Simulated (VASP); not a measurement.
# MnO2 (P6_3/mmc) in VASP: single point with PBEsol+U

Aim: the single point of MnO2 with PBEsol+U.

Program: VASP 6.6.1. These are calculated values, not measurements. Logs are shortened: lines on timing, memory, paths and dates and some standing lists are left out, and cuts for length are marked.

## Step 1: The cell of the first run

It takes space group P6_3/mmc (No. 194, hexagonal). The conventional cell has a = 2.855 Å, b = 2.855 Å, c = 10.222 Å, α = 90.00°, β = 90.00°, γ = 120.00°. Within 2.5 Å of Mn (site symmetry -3m) lie 6 O at 1.90 Å. Within 2.5 Å of O (site symmetry 3m) lie 3 Mn at 1.90 Å.

## Step 2: Single point, PBEsol+U, collinear spin, ferromagnetic start

INCAR

```
SYSTEM = MnO2
ALGO     = Normal         ! electronic algorithm
EDIFF    = 1E-6           ! SCF threshold, eV
ENCUT    = 520            ! plane-wave cutoff, eV
GGA      = PS             ! functional
ISIF     = 2              ! what is computed and relaxed
ISMEAR   = -1             ! smearing method
ISPIN    = 2              ! spin polarisation
LASPH    = .True.         ! aspherical terms in the spheres
LCHARG   = .False.        ! write CHGCAR
LDAU     = .True.         ! DFT+U
LDAUJ    = 0 0          
LDAUL    = 2 -1           ! shell
LDAUPRINT= 1            
LDAUTYPE = 2            
LDAUU    = 3.9 0          ! U, eV
LMAXMIX  = 4              ! l up to which the mixer works
LORBIT   = 11             ! projections on sites
LREAL    = .False.        ! projectors in reciprocal space
LWAVE    = .False.        ! write WAVECAR
MAGMOM   = 4 4 0 0 0 0    ! initial moments
NBANDS   = 38             ! bands
NELM     = 150            ! most SCF steps
PREC     = Accurate       ! precision mode
SIGMA    = 0.05           ! smearing width, eV
```

KPOINTS

```
k-points
0
Gamma
  12 12 4
  0 0 0
```

POSCAR

```
MnO2
1.0
    2.8549554371      0.0000000000      0.0000000000
   -1.4274777185      2.4724639352      0.0000000000
    0.0000000000      0.0000000000     10.2217427273
Mn O
2 4
Direct
    0.0000000000      0.0000000000      0.5000000000
    0.0000000000      0.0000000000      0.0000000000
    0.6666666667      0.3333333333      0.4068564500
    0.6666666667      0.3333333333      0.0931435500
    0.3333333333      0.6666666667      0.5931435500
    0.3333333333      0.6666666667      0.9068564500
```

Potentials or basis: VASP PAW PBE potentials, release 64 (Mn_pv, O).

Started as:

```bash
cat potpaw_PBE.64/Mn_pv/POTCAR potpaw_PBE.64/O/POTCAR > POTCAR
mpirun -np 1 vasp_std > vasp.out
```

OUTCAR:

```text
SYSTEM = MnO2
   EDIFF = 1E-6
   ENCUT = 520
   GGA = PS
   ISIF = 2
   ISMEAR = -1
   ISPIN = 2
   LASPH = .True.
   LORBIT = 11
   LREAL = .False.
   NELM = 150
   PREC = Accurate

 ion  position               nearest neighbor table
   1  0.000  0.000  0.500-   3 1.90   5 1.90   5 1.90   3 1.90   3 1.90   5 1.90
   2  0.000  0.000  0.000-   4 1.90   6 1.90   6 1.90   4 1.90   4 1.90   6 1.90
   3  0.667  0.333  0.407-   1 1.90   1 1.90   1 1.90
   4  0.667  0.333  0.093-   2 1.90   2 1.90   2 1.90
   5  0.333  0.667  0.593-   1 1.90   1 1.90   1 1.90
   6  0.333  0.667  0.907-   2 1.90   2 1.90   2 1.90

  LATTYP: Found a hexagonal cell.
 ALAT       =     2.8549554371
 C/A-ratio  =     3.5803510606

  Lattice vectors:

 A1 = (   2.8549554371,   0.0000000000,   0.0000000000)
 A2 = (  -1.4274777185,   2.4724639352,   0.0000000000)
 A3 = (   0.0000000000,   0.0000000000,  10.2217427273)

Analysis of symmetry for initial positions (statically):
=====================================================================
 Subroutine PRICEL returns:
 Original cell was already a primitive cell.

 Routine SETGRP: Setting up the symmetry group for a
 hexagonal supercell.

 Subroutine GETGRP returns: Found 24 space group operations
 (whereof 12 operations were pure point group operations)
 out of a pool of 24 trial point group operations.

The static configuration has the point symmetry D_3d.
 The point group associated with its full space group is D_6h.

Analysis of symmetry for dynamics (positions and initial velocities):
=====================================================================
 Subroutine PRICEL returns:
 Original cell was already a primitive cell.

 Routine SETGRP: Setting up the symmetry group for a
 hexagonal supercell.

 Subroutine GETGRP returns: Found 24 space group operations
 (whereof 12 operations were pure point group operations)
 out of a pool of 24 trial point group operations.

The dynamic configuration has the point symmetry D_3d.
 The point group associated with its full space group is D_6h.

Analysis of structural, dynamic, and magnetic symmetry:
=====================================================================
 Subroutine PRICEL returns:
 Original cell was already a primitive cell.

 Routine SETGRP: Setting up the symmetry group for a
 hexagonal supercell.

 Subroutine GETGRP returns: Found 24 space group operations
 (whereof 12 operations were pure point group operations)
 out of a pool of 24 trial point group operations.

The overall configuration has the point symmetry D_3d.
 The point group associated with its full space group is D_6h.

 Subroutine INISYM returns: Found 24 space group operations
 (whereof 12 operations are pure point group operations),
 and found     1 'primitive' translations

----------------------------------------------------------------------------------------

                                     Primitive cell

  volume of cell :      72.1530

  direct lattice vectors                    reciprocal lattice vectors
     2.854955437  0.000000000  0.000000000     0.350268164  0.202227419  0.000000000
[... 160 lines left out ...]
  o =  0.0877  v =  0.0000  0.0000  0.0000  0.0000  0.0000 -0.5261 -0.4734  0.0000 -0.4838 -0.5148      0.0000  0.0000  0.0000  0.0000  0.0000  0.0000  0.0000  0.0000  0.0000  0.0000
  o =  0.3301  v =  0.0000  0.0000  0.0000  0.0000  0.0000  0.4732  0.5263 -0.0000 -0.5146 -0.4839      0.0000  0.0000  0.0000  0.0000  0.0000  0.0000  0.0000  0.0000  0.0000  0.0000
  o =  0.3301  v =  0.0000  0.0000  0.0000  0.0000  0.0000 -0.4839  0.5146  0.0000  0.5263 -0.4732      0.0000  0.0000  0.0000  0.0000  0.0000  0.0000  0.0000  0.0000  0.0000  0.0000
  o =  0.5544  v =  0.4501  0.5470  0.0000 -0.5352 -0.4601  0.0000  0.0000  0.0000  0.0000  0.0000      0.0000  0.0000  0.0000  0.0000  0.0000  0.0000  0.0000  0.0000  0.0000  0.0000
  o =  0.5544  v = -0.4601  0.5352 -0.0000  0.5470 -0.4501  0.0000  0.0000  0.0000  0.0000  0.0000      0.0000  0.0000  0.0000  0.0000  0.0000  0.0000  0.0000  0.0000  0.0000  0.0000
  o =  0.9628  v = -0.0000 -0.0000 -1.0000 -0.0000 -0.0000  0.0000  0.0000  0.0000  0.0000  0.0000      0.0000  0.0000  0.0000  0.0000  0.0000  0.0000  0.0000  0.0000  0.0000  0.0000
  o =  0.9640  v = -0.5352  0.4601  0.0000 -0.4501  0.5471  0.0000  0.0000  0.0000  0.0000  0.0000      0.0000  0.0000  0.0000  0.0000  0.0000  0.0000  0.0000  0.0000  0.0000  0.0000
  o =  0.9640  v = -0.5471 -0.4501  0.0000 -0.4601 -0.5352  0.0000  0.0000  0.0000  0.0000  0.0000      0.0000  0.0000  0.0000  0.0000  0.0000  0.0000  0.0000  0.0000  0.0000  0.0000

atom =   2  type =  1  l = 2

 onsite density matrix

spin component  1

  0.7943  0.0000 -0.0000 -0.2018 -0.0000
  0.0000  0.7241  0.0000  0.0000 -0.2018
 -0.0000  0.0000  0.9628  0.0000 -0.0000
 -0.2018  0.0000  0.0000  0.7241 -0.0000
 -0.0000 -0.2018 -0.0000 -0.0000  0.7943

spin component  2

  0.1988 -0.0000 -0.0000  0.1208 -0.0000
 -0.0000  0.2191 -0.0000  0.0000  0.1208
 -0.0000 -0.0000  0.0844 -0.0000 -0.0000
  0.1208  0.0000 -0.0000  0.2191  0.0000
 -0.0000  0.1208 -0.0000  0.0000  0.1988

 occupancies and eigenvectors

  o =  0.0844  v =  0.0000  0.0000  0.0000  0.0000  0.0000 -0.0000  0.0000 -1.0000  0.0000 -0.0000      0.0000  0.0000  0.0000  0.0000  0.0000  0.0000  0.0000  0.0000  0.0000  0.0000
  o =  0.0877  v =  0.0000  0.0000  0.0000  0.0000  0.0000 -0.5155 -0.4832  0.0000  0.4740  0.5255      0.0000  0.0000  0.0000  0.0000  0.0000  0.0000  0.0000  0.0000  0.0000  0.0000
  o =  0.0877  v =  0.0000  0.0000  0.0000  0.0000  0.0000 -0.5255  0.4740  0.0000  0.4832 -0.5155      0.0000  0.0000  0.0000  0.0000  0.0000  0.0000  0.0000  0.0000  0.0000  0.0000
  o =  0.3301  v =  0.0000  0.0000  0.0000  0.0000  0.0000  0.4731 -0.5265 -0.0000  0.5145 -0.4841      0.0000  0.0000  0.0000  0.0000  0.0000  0.0000  0.0000  0.0000  0.0000  0.0000
  o =  0.3301  v =  0.0000  0.0000  0.0000  0.0000  0.0000 -0.4841 -0.5145  0.0000 -0.5265 -0.4731      0.0000  0.0000  0.0000  0.0000  0.0000  0.0000  0.0000  0.0000  0.0000  0.0000
  o =  0.5544  v =  0.4502 -0.5470  0.0000  0.5353 -0.4601  0.0000  0.0000  0.0000  0.0000  0.0000      0.0000  0.0000  0.0000  0.0000  0.0000  0.0000  0.0000  0.0000  0.0000  0.0000
  o =  0.5544  v = -0.4601 -0.5353 -0.0000 -0.5470 -0.4502  0.0000  0.0000  0.0000  0.0000  0.0000      0.0000  0.0000  0.0000  0.0000  0.0000  0.0000  0.0000  0.0000  0.0000  0.0000
  o =  0.9628  v = -0.0000  0.0000 -1.0000  0.0000 -0.0000  0.0000  0.0000  0.0000  0.0000  0.0000      0.0000  0.0000  0.0000  0.0000  0.0000  0.0000  0.0000  0.0000  0.0000  0.0000
  o =  0.9640  v = -0.5350 -0.4602  0.0000  0.4500  0.5472  0.0000  0.0000  0.0000  0.0000  0.0000      0.0000  0.0000  0.0000  0.0000  0.0000  0.0000  0.0000  0.0000  0.0000  0.0000
  o =  0.9640  v = -0.5472  0.4500  0.0000  0.4602 -0.5350  0.0000  0.0000  0.0000  0.0000  0.0000      0.0000  0.0000  0.0000  0.0000  0.0000  0.0000  0.0000  0.0000  0.0000  0.0000

 number of electron      49.9999997 magnetization       5.9999036

 Free energy of the ion-electron system (eV)
  ---------------------------------------------------
  ext. energy  EPLUGINS =         0.00000000
  ---------------------------------------------------
  free energy    TOTEN  =       -44.80668524 eV

  energy without entropy =      -44.80668524  energy(sigma->0) =      -44.80668524

 E-fermi :   2.4437     XC(G=0): -10.1995

 val. band max:        1.4185150737   @ k =   0.1667   0.1667   0.0000
 cond. band min:       3.4352276947   @ k =   0.2500  -0.0000   0.0000
 fundamental gap:      2.0167126210
 Fermi energy:         2.4436623486

 spin component 1

 k-point     1 :       0.0000    0.0000    0.0000
  band No.  band energies     occupation
      1     -48.3992      1.00000
      2     -48.3992      1.00000
      3     -48.3992      1.00000
      4     -48.3992      1.00000
      5     -48.3960      1.00000
      6     -48.3960      1.00000
[... 1913 lines left out ...]
     36      15.4152      0.00000
     37      16.6846      0.00000

 [... further k-points ...]

 [bands above 37 left out]

------------------------ aborting loop because EDIFF is reached ----------------------------------------

  FORCE on cell =-STRESS in cart. coord.  units (eV):
  Direction    XX          YY          ZZ          XY          YZ          ZX
  --------------------------------------------------------------------------------------
  -------------------------------------------------------------------------------------
  Total        1.7567180      1.7567180      0.8383238      0.0000000      0.0000000      0.0000000
  in kB       39.0084234     39.0084234     18.6152179      0.0000000      0.0000000      0.0000000
  external PRESSURE =      32.2106882 kB  Pullay stress =       0.0000000 kB

 VOLUME and BASIS-vectors are now :
 -----------------------------------------------------------------------------
  energy-cutoff  :      520.00
  volume of cell :       72.15
      direct lattice vectors                 reciprocal lattice vectors
     2.854955437  0.000000000  0.000000000     0.350268164  0.202227419  0.000000000
    -1.427477719  2.472463935  0.000000000     0.000000000  0.404454838  0.000000000
     0.000000000  0.000000000 10.221742727     0.000000000  0.000000000  0.097830676

 POSITION                                       TOTAL-FORCE (eV/Angst)
 -----------------------------------------------------------------------------------
      0.00000      0.00000      5.11087         0.000000      0.000000      0.000000
      0.00000      0.00000      0.00000         0.000000      0.000000      0.000000
      1.42748      0.82415      4.15878         0.000000      0.000000     -0.161463
      1.42748      0.82415      0.95209         0.000000     -0.000000      0.161463
     -0.00000      1.64831      6.06296        -0.000000     -0.000000      0.161463
     -0.00000      1.64831      9.26965        -0.000000      0.000000     -0.161463
 -----------------------------------------------------------------------------------
    total drift:                               -0.000000      0.000000      0.000000

  FREE ENERGIE OF THE ION-ELECTRON SYSTEM (eV)
  ---------------------------------------------------
  free  energy   TOTEN  =       -44.8066852442 eV

  energy  without entropy=      -44.8066852439  energy(sigma->0) =      -44.80668524

 total charge

# of ion       s       p       d       tot
------------------------------------------
    1        0.368   6.490   4.886  11.743
    2        0.368   6.490   4.886  11.743
    3        1.578   3.412   0.000   4.990
    4        1.578   3.412   0.000   4.990
    5        1.578   3.412   0.000   4.990
    6        1.578   3.412   0.000   4.990
--------------------------------------------------
tot          7.047  26.627   9.771  43.446

 magnetization (x)

# of ion       s       p       d       tot
------------------------------------------
    1        0.031   0.043   3.076   3.150
    2        0.031   0.043   3.076   3.150
    3        0.002  -0.090   0.000  -0.089
    4        0.002  -0.090   0.000  -0.089
    5        0.002  -0.090   0.000  -0.089
    6        0.002  -0.090   0.000  -0.089
--------------------------------------------------
tot          0.069  -0.276   6.153   5.945
```

It took 4.3 min on 1 thread of Intel Xeon Platinum 8375C at 2.90GHz (Ice Lake), shared host; peak memory 0.37 GiB.

Results:

```
Free energy                                           : -44.8067 eV
Pressure                                              : 3.2 GPa
Largest force                                         : 0.161 eV/Å
Band gap on the k mesh                                : 2.02 eV, indirect (least direct gap 2.08 eV)
Net moment                                            : 6.00 μB per cell
Site moments                                          : Mn +3.15; O -0.09 μB
Valence electrons inside the program's atomic spheres : Mn 11.74; O 4.99
```

Forces in eV/Å, atoms in the order of the input:
```
Mn   0.000  0.000  0.000
Mn   0.000  0.000  0.000
O    0.000  0.000 -0.161
O    0.000  0.000  0.161
O    0.000  0.000  0.161
O    0.000  0.000 -0.161
```

Levels at points of the mesh, in eV from the valence-band top:
Spin up:
```tsv
k point	band 24	band 25	band 26	band 27	band 28	band 29	band 30	band 31	band 32	band 33
(0.00, 0.00, 0.00)	-0.56	-0.56	-0.54	-0.54	-0.33	3.36	3.36	3.38	3.38	7.49
(0.50, 0.00, 0.00)	-2.06	-1.48	-1.41	-1.32	-1.05	2.48	2.69	3.18	3.22	11.51
(0.00, 0.00, 0.50)	-0.55	-0.55	-0.55	-0.39	-0.39	3.37	3.37	3.37	3.37	8.08
(0.50, 0.00, 0.50)	-2.07	-1.46	-1.46	-1.17	-1.17	2.59	2.59	3.20	3.20	11.99
```
Spin down:
```tsv
k point	band 18	band 19	band 20	band 21	band 22	band 23	band 24	band 25	band 26	band 27
(0.00, 0.00, 0.00)	-0.71	-0.71	-0.68	-0.68	-0.66	2.86	2.86	2.87	2.87	4.30
(0.50, 0.00, 0.00)	-2.13	-2.10	-2.02	-1.45	-1.09	2.92	3.00	3.59	3.59	3.88
(0.00, 0.00, 0.50)	-1.02	-0.70	-0.70	-0.70	-0.70	2.86	2.86	2.86	2.86	4.35
(0.50, 0.00, 0.50)	-2.19	-2.12	-2.12	-1.25	-1.25	2.96	2.96	3.59	3.59	3.89
```

Eigenvalues of the final occupation matrices:
```csv
site,spin,trace,eigenvalues
site 1 d,1,4.00,0.55 0.55 0.96 0.96 0.96
site 1 d,2,0.92,0.08 0.09 0.09 0.33 0.33
site 2 d,1,4.00,0.55 0.55 0.96 0.96 0.96
site 2 d,2,0.92,0.08 0.09 0.09 0.33 0.33
```

Caveat: the PAW data sets were made with another functional, which shifts forces and pressure a little; only a ferromagnetic start was run, and an antiferromagnetic order may lie lower in energy. The state reached can hang on the start; a lower one may exist.
